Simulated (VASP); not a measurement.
# Lattice of NaNiO2 across functionals and dispersion corrections

Aim: relax NaNiO2 at several levels and hold each cell against experiment. The levels: LDA, PBEsol, r2SCAN, r2SCAN + rVV10, r2SCAN + D4, optB86b-vdW and HSE06. The start is a cell from a database of measured crystal structures.

Program: VASP 6.6.1. Level of theory: LDA, DFT+U (Ni d 4 eV), spin-polarised from a ferromagnetic start (one magnetic atom a cell); plane waves and PAW (Na_pv, Ni, O), in the first sound run; inputs show where later runs differ. Results are calculated unless marked as measured.

### 1. The starting structure

It takes space group C2/m (No. 12, monoclinic). The conventional cell has a = 5.330 Å, b = 2.860 Å, c = 5.590 Å, α = 90.00°, β = 110.50°, γ = 90.00°. Na has 6 O at 2.29 to 2.34 Å nearest. Nearest to Ni lie 6 O at 1.95 to 2.17 Å. Nearest to O lie 3 Ni at 1.95 to 2.17 Å and 3 Na at 2.29 to 2.34 Å. Farther neighbours and most contacts between anions are not listed.

As a file:

```
Na Ni O
1.0
     2.66500   -1.43000    0.00000
     2.66500    1.43000    0.00000
    -1.95766    0.00000    5.23600
Na Ni O
1 1 2
Direct
  0.50000 0.50000 0.50000
  0.00000 0.00000 0.00000
  0.27800 0.27800 0.79500
  0.72200 0.72200 0.20500
```

### 2. Magnetic order: ferromagnetic

The properties of a magnet depend on its order, so a few collinear patterns are compared first on the cell as listed, beginning with all moments parallel. LDA, the lowest rung, knows the local density alone. A Hubbard U penalises fractional filling of the localised shell, which semilocal functionals favour.

File INCAR:

```
SYSTEM = NaNiO2
PREC = Accurate
ENCUT = 520
EDIFF = 1E-06
NELM = 100
ISMEAR = -1
SIGMA = 0.05
LREAL = .FALSE.
ALGO = Normal
GGA = CA
NBANDS = 23
ISPIN = 2
MAGMOM = 0 1 0 0
LDAU = .TRUE.
LDAUTYPE = 2
LDAUL = -1 2 -1
LDAUU = 0 4 0
LDAUJ = 0 0 0
LDAUPRINT = 1
LASPH = .TRUE.
LMAXMIX = 4
LORBIT = 11
LWAVE = .FALSE.
LCHARG = .FALSE.
KPAR = 8
ISIF = 2
```

File POSCAR:

```
NaNiO2
1.0
    2.6650000000     -1.4300000000      0.0000000000
    2.6650000000      1.4300000000      0.0000000000
   -1.9576592612      0.0000000000      5.2359975379
Na Ni O
1 1 2
Direct
    0.5000000000      0.5000000000      0.5000000000
    0.0000000000      0.0000000000      0.0000000000
    0.2780000000      0.2780000000      0.7950000000
    0.7220000000      0.7220000000      0.2050000000
```

File KPOINTS:

```
Automatic mesh
0
Gamma
9 9 4
0 0 0
```

Potentials, in the order of the species: Na_pv, Ni and O (PBE family, release 64).

The run is started by

```
$ mpirun -np 8 vasp_std
```

What it wrote:

```text
[banner, memory and clock lines left out]
running    8 mpi-ranks, on    1 nodes
 distrk:  each k-point on    1 cores,    8 groups
 distr:  one band on    1 cores,    1 groups

 POSCAR found type information on POSCAR NaNiO
 POSCAR found :  3 types and       4 ions
|                                                                             |
|           W    W    AA    RRRRR   N    N  II  N    N   GGGG   !!!           |
|           W    W   A  A   R    R  NN   N  II  NN   N  G    G  !!!           |
|           W    W  A    A  R    R  N N  N  II  N N  N  G       !!!           |
|           W WW W  AAAAAA  RRRRR   N  N N  II  N  N N  G  GGG   !            |
|           WW  WW  A    A  R   R   N   NN  II  N   NN  G    G                |
|           W    W  A    A  R    R  N    N  II  N    N   GGGG   !!!           |
|                                                                             |
|     For optimal performance we recommend to set                             |
|       NCORE = 2 up to number-of-cores-per-socket                            |
|     NCORE specifies how many cores store one orbital (NPAR=cpu/NCORE).      |
|     This setting can greatly improve the performance of VASP for DFT.       |
|     The default, NCORE=1 might be grossly inefficient on modern             |
|     multi-core architectures or massively parallel machines. Do your        |
|     Unfortunately you need to use the default for GW and RPA                |
|     calculations (for HF NCORE is supported but not extensively tested      |
|     yet).                                                                   |
|                                                                             |

|                                                                             |
|               ----> ADVICE to this user running VASP <----                  |
|                                                                             |
|     You enforced a specific xc type in the INCAR file but a different       |
|     [... a line on the potential file left out ...]
|     I HOPE YOU KNOW WHAT YOU ARE DOING!                                     |
|                                                                             |

 LDA part: xc-table for (Slater(with rela. corr.)+CA(PZ))
 , standard interpolation
 POSCAR, INCAR and KPOINTS ok, starting setup
 FFT: planning ... GRIDC
 FFT: planning ... GRID_SOFT
 FFT: planning ... GRID
 WAVECAR not read
 entering main loop
       N       E                     dE             d eps       ncg     rms          rms(c)
DAV:   1     0.266092488491E+03    0.26609E+03   -0.14480E+04  8891   0.165E+03
DAV:   2    -0.142168895899E+01   -0.26751E+03   -0.24666E+03  9357   0.404E+02
DAV:   3    -0.265911229139E+02   -0.25169E+02   -0.24749E+02 10336   0.128E+02
DAV:   4    -0.270719206817E+02   -0.48080E+00   -0.48012E+00  9916   0.188E+01
DAV:   5    -0.270822117442E+02   -0.10291E-01   -0.10290E-01 11179   0.265E+00    0.232E+01
DAV:   6    -0.277962837767E+02   -0.71407E+00   -0.12341E+02 12568   0.117E+02    0.353E+01
DAV:   7    -0.219932394555E+02    0.58030E+01   -0.32624E+01 10014   0.742E+01    0.757E+00
DAV:   8    -0.222513558649E+02   -0.25812E+00   -0.17577E+00 10022   0.998E+00    0.494E+00
DAV:   9    -0.222808157229E+02   -0.29460E-01   -0.10528E-01 11830   0.651E+00    0.198E+00
DAV:  10    -0.222971213946E+02   -0.16306E-01   -0.46066E-02 12164   0.248E+00    0.460E-01
DAV:  11    -0.222994928150E+02   -0.23714E-02   -0.83569E-03 10520   0.795E-01    0.192E-01
DAV:  12    -0.222996887174E+02   -0.19590E-03   -0.72609E-04 10041   0.478E-01    0.107E-01
DAV:  13    -0.222997627562E+02   -0.74039E-04   -0.25385E-04 12783   0.164E-01    0.341E-02
DAV:  14    -0.222997709457E+02   -0.81895E-05   -0.28885E-05 11190   0.544E-02    0.150E-02
DAV:  15    -0.222997728700E+02   -0.19242E-05   -0.56991E-06  8727   0.260E-02    0.759E-03
DAV:  16    -0.222997736872E+02   -0.81720E-06   -0.25310E-06  5964   0.113E-02
   1 F= -.22299774E+02 E0= -.22299528E+02  d E =-.491593E-03  mag=     1.0000
```

Wall time 10 s (8 MPI ranks of Intel Xeon 6975P-C (Granite Rapids), shared host); peak memory 2 GiB.

The logs omit lines about the potential files and the build; timing stands in the text.

Parts of OUTCAR (step 2):

```text
ion  position               nearest neighbor table
   1  0.500  0.500  0.500-   3 2.29   3 2.29   4 2.29   4 2.29   3 2.34   4 2.34
   2  0.000  0.000  0.000-   4 1.95   4 1.95   3 1.95   3 1.95   3 2.17   4 2.17
   3  0.278  0.278  0.795-   2 1.95   2 1.95   2 2.17   1 2.29   1 2.29   1 2.34
   4  0.722  0.722  0.205-   2 1.95   2 1.95   2 2.17   1 2.29   1 2.29   1 2.34

  LATTYP: Found a base centered monoclinic cell.
 ALAT       =     5.3300000000
 B/A-ratio  =     0.5365853659
 C/A-ratio  =     1.0487804878
 COS(beta)  =    -0.3502073813

 Subroutine GETGRP returns: Found  4 space group operations
 (whereof  4 operations were pure point group operations)

The static configuration has the point symmetry C_2h.

 Found     95 irreducible k-points:

   k-points           NKPTS =     95   k-points in BZ     NKDIM =     95   number of bands    NBANDS=     23

   dimension x,y,z NGX =    24 NGY =   24 NGZ =   42
   dimension x,y,z NGXF=    48 NGYF=   48 NGZF=   84

   ENCUT  =  520.0 eV  38.22 Ry    6.18 a.u.   5.62  5.62 10.39*2*pi/ulx,y,z

   NELECT =      29.0000    total number of electrons

 k-points in reciprocal lattice and weights: Automatic mesh
   0.00000000  0.00000000  0.00000000       0.003
   0.11111111 -0.00000000  0.00000000       0.012
   0.22222222 -0.00000000  0.00000000       0.012
   0.33333333  0.00000000 -0.00000000       0.012
   0.44444444 -0.00000000  0.00000000       0.012
   0.11111111  0.11111111  0.00000000       0.006
   0.22222222  0.11111111 -0.00000000       0.012
   0.33333333  0.11111111 -0.00000000       0.012
   0.44444444  0.11111111  0.00000000       0.012
[...]
0.44444444  0.44444444  0.50000000       0.006
  -0.44444444  0.44444444  0.50000000       0.006

atom =   2  type =  2  l = 2

 onsite density matrix

spin component  1

  0.8637 -0.1772  0.0000  0.0000  0.0000
 -0.1772  0.7054  0.0000  0.0000  0.0000
  0.0000  0.0000  0.9800  0.0058  0.0012
  0.0000  0.0000  0.0058  1.0023 -0.0191
  0.0000  0.0000  0.0012 -0.0191  1.0013

spin component  2

  0.8013 -0.2383  0.0000  0.0000  0.0000
 -0.2383  0.6479  0.0000  0.0000  0.0000
  0.0000  0.0000  0.9745 -0.0236  0.0242
  0.0000  0.0000 -0.0236  0.5669  0.3242
  0.0000  0.0000  0.0242  0.3242  0.7252

 occupancies and eigenvectors

  o =  0.3107  v =  0.0000  0.0000  0.0000  0.0000  0.0000  0.0000  0.0000  0.0504  0.7853 -0.6170      0.0000  0.0000  0.0000  0.0000  0.0000  0.0000  0.0000  0.0000  0.0000  0.0000
  o =  0.4743  v =  0.0000  0.0000  0.0000  0.0000  0.0000 -0.5889 -0.8082  0.0000  0.0000  0.0000      0.0000  0.0000  0.0000  0.0000  0.0000  0.0000  0.0000  0.0000  0.0000  0.0000
  o =  0.5905  v = -0.5441 -0.8390  0.0000  0.0000  0.0000  0.0000  0.0000  0.0000  0.0000  0.0000      0.0000  0.0000  0.0000  0.0000  0.0000  0.0000  0.0000  0.0000  0.0000  0.0000
  o =  0.9732  v =  0.0000  0.0000  0.0000  0.0000  0.0000  0.0000  0.0000 -0.8273  0.3789  0.4148      0.0000  0.0000  0.0000  0.0000  0.0000  0.0000  0.0000  0.0000  0.0000  0.0000
  o =  0.9749  v =  0.0000  0.0000  0.0000  0.0000  0.0000 -0.8082  0.5889  0.0000  0.0000  0.0000      0.0000  0.0000  0.0000  0.0000  0.0000  0.0000  0.0000  0.0000  0.0000  0.0000
  o =  0.9761  v =  0.0000  0.0000  0.7997 -0.4591 -0.3870  0.0000  0.0000  0.0000  0.0000  0.0000      0.0000  0.0000  0.0000  0.0000  0.0000  0.0000  0.0000  0.0000  0.0000  0.0000
  o =  0.9786  v = -0.8390  0.5441  0.0000  0.0000  0.0000  0.0000  0.0000  0.0000  0.0000  0.0000      0.0000  0.0000  0.0000  0.0000  0.0000  0.0000  0.0000  0.0000  0.0000  0.0000
  o =  0.9828  v =  0.0000  0.0000  0.0000  0.0000  0.0000  0.0000  0.0000  0.5596  0.4895  0.6688      0.0000  0.0000  0.0000  0.0000  0.0000  0.0000  0.0000  0.0000  0.0000  0.0000
  o =  0.9863  v =  0.0000  0.0000  0.5949  0.5184  0.6143  0.0000  0.0000  0.0000  0.0000  0.0000      0.0000  0.0000  0.0000  0.0000  0.0000  0.0000  0.0000  0.0000  0.0000  0.0000
  o =  1.0212  v =  0.0000  0.0000 -0.0814 -0.7215  0.6877  0.0000  0.0000  0.0000  0.0000  0.0000      0.0000  0.0000  0.0000  0.0000  0.0000  0.0000  0.0000  0.0000  0.0000  0.0000

 average (electrostatic) potential at core
       1 -43.1784       2 -87.0872       3 -70.5153       4 -70.5153

 E-fermi :   3.8770

 spin component 1
 k-point     1 :       0.0000    0.0000    0.0000
  band No.  band energies     occupation
    ...
     11       1.4149      1.00000
     12       2.1966      1.00000
     13       2.3921      1.00000
     14       2.5458      1.00000
     15       3.6991      0.97228
     16       4.8914      0.00000
     17       7.9136      0.00000
     18      11.7283      0.00000
     19      13.7859      0.00000
     20      19.4306      0.00000
    ...

 k-point     2 :       0.1111   -0.0000    0.0000
  band No.  band energies     occupation
    ...
     11       1.2757      1.00000
     12       2.0269      1.00000
     13       2.2893      1.00000
     14       2.5964      1.00000
     15       3.5320      0.99899
     16       4.6177      0.00000
     17       8.5304      0.00000
     18      12.2172      0.00000
     19      13.9005      0.00000
     20      19.1211      0.00000
    ...

 k-point     3 :       0.2222   -0.0000    0.0000
  band No.  band energies     occupation
    ...
     11       0.9722      1.00000
     12       1.7097      1.00000
     13       2.1445      1.00000
     14       2.5211      1.00000
     15       3.2376      1.00000
     16       4.2615      0.00046
     17       9.8723      0.00000
     18      13.0945      0.00000
     19      14.2535      0.00000
     20      17.4341      0.00000
    ...

 k-point     4 :       0.3333    0.0000   -0.0000
  band No.  band energies     occupation
    ...
     11       0.8533      1.00000
     12       1.1198      1.00000
     13       1.7187      1.00000
     14       2.0331      1.00000
     15       3.3193      0.99999
     16       4.2725      0.00037
     17      11.3492      0.00000
     18      13.3476      0.00000
     19      14.6823      0.00000
     20      15.8225      0.00000
    ...

 k-point     5 :       0.4444   -0.0000    0.0000
  band No.  band energies     occupation
    ...
     11       0.5458      1.00000
     12       0.7987      1.00000
     13       1.3075      1.00000
     14       1.5437      1.00000
     15       3.4374      0.99985
     16       4.4125      0.00002
     17      12.6803      0.00000
     18      13.1598      0.00000
     19      14.4680      0.00000
     20      14.8240      0.00000
    ...

 k-point     6 :       0.1111    0.1111    0.0000
  band No.  band energies     occupation
    ...
     11       1.2494      1.00000
     12       1.9650      1.00000
     13       2.3384      1.00000
     14       2.5702      1.00000
     15       3.3264      0.99998
     16       4.8831      0.00000
     17       8.5153      0.00000
     18      12.1984      0.00000
     19      13.9094      0.00000
     20      18.3388      0.00000
    ...

  Total       -3.1433043     -4.2268644     -3.7241959      0.0000000      0.0000000     -0.8719655
  in kB     -126.1927279   -169.6938936   -149.5135031      0.0000000      0.0000000    -35.0063814
  external PRESSURE =    -148.4667082 kB  Pullay stress =       0.0000000 kB

  energy-cutoff  :      520.00
  volume of cell :       39.91
      direct lattice vectors                 reciprocal lattice vectors
     2.665000000 -1.430000000  0.000000000     0.187617261 -0.349650350  0.070147219
     2.665000000  1.430000000  0.000000000     0.187617261  0.349650350  0.070147219
    -1.957659261  0.000000000  5.235997538     0.000000000  0.000000000  0.190985575

 POSITION                                       TOTAL-FORCE (eV/Angst)
 -----------------------------------------------------------------------------------
      1.68617      0.00000      2.61800         0.000000     -0.000000      0.000000
      0.00000      0.00000      0.00000         0.000000      0.000000      0.000000
     -0.07460      0.00000      4.16262         0.465639      0.000000      1.413628
      3.44694      0.00000      1.07338        -0.465639      0.000000     -1.413628
 -----------------------------------------------------------------------------------
    total drift:                                0.000000      0.000000      0.000000

  FREE ENERGIE OF THE ION-ELECTRON SYSTEM (eV)
  ---------------------------------------------------
  free  energy   TOTEN  =       -22.2997736872 eV

  energy  without entropy=      -22.2992820943  energy(sigma->0) =      -22.29952789

 total charge
# of ion       s       p       d       tot
------------------------------------------
    1        0.074   6.014   0.000   6.088
    2        0.408   0.556   8.239   9.203
    3        1.549   3.368   0.000   4.917
    4        1.549   3.368   0.000   4.917
--------------------------------------------------
tot          3.580  13.306   8.239  25.125

 magnetization (x)
# of ion       s       p       d       tot
------------------------------------------
    1        0.002   0.002   0.000   0.004
    2        0.004   0.001   0.837   0.842
    3        0.006   0.059   0.000   0.065
    4        0.006   0.059   0.000   0.065
--------------------------------------------------
tot          0.019   0.120   0.837   0.976

[... 6 further parts left out ...]
```

The gap is read on the k-mesh alone, so it is an upper bound where the band edges lie off the mesh. The PAW data sets were made with PBE, though LDA sets exist; this is a small mismatch. At this level the cell is under a tension of 14.8 GPa, so at these settings it is away from equilibrium.

This step gave:

* SCF cycles: 16
* electrons: 29
* bands: 23
* irreducible k-points: 95
* symmetry operations: 4
* free energy (TOTEN): -22.30 eV
* energy at zero smearing: -22.30 eV
* Fermi energy: 3.877 eV
* pressure: -14.85 GPa
* moment of the cell, from the last line of the log: 1 μB
* metallic: no
* valence top at k: 0, 0, 0.5
* conduction bottom at k: -0.1111, 0.1111, 0.5
* least direct gap at k: -0.1111, 0.1111, 0.5
* gap on the k-mesh: 0.2673 eV
* least direct gap on the k-mesh: 0.5207 eV

Spin moment in the PAW sphere by atom:

```csv
atom,spin moment in the PAW sphere (μB)
Na1,0.004
Ni2,0.842
O3,0.065
O4,0.065
```

Force by atom:

```csv
atom,x (eV/Å),y (eV/Å),z (eV/Å),size
Na1,0.00,0.00,0.00,0.00
Ni2,0.00,0.00,0.00,0.00
O3,0.47,0.00,1.41,1.49
O4,-0.47,0.00,-1.41,1.49
```

The run ends ferromagnetic with a largest moment of 0.84 μB, and the mesh shows a gap of 0.27 eV.

(Part 1 of 8 ends here.)

[Lines on the potential files, build, host, timing and source positions are cut from VASP's logs without a mark.]

[Logs are printed without paths, hosts, clocks, repeated set-up lines and the standing remarks that a program may print on its own settings, such as how far it seeks lower states.]

[Hosts, paths, dates, database ids (printed as entryN), source tags and the programs' standing remarks are cut or masked in the printed files.]

[A measured line is paired with the nearest computed mode of its activity, which favours agreement.]

[In band tables of VASP the shares of atoms and orbitals are scaled to a sum of 1 inside the atoms' spheres.]
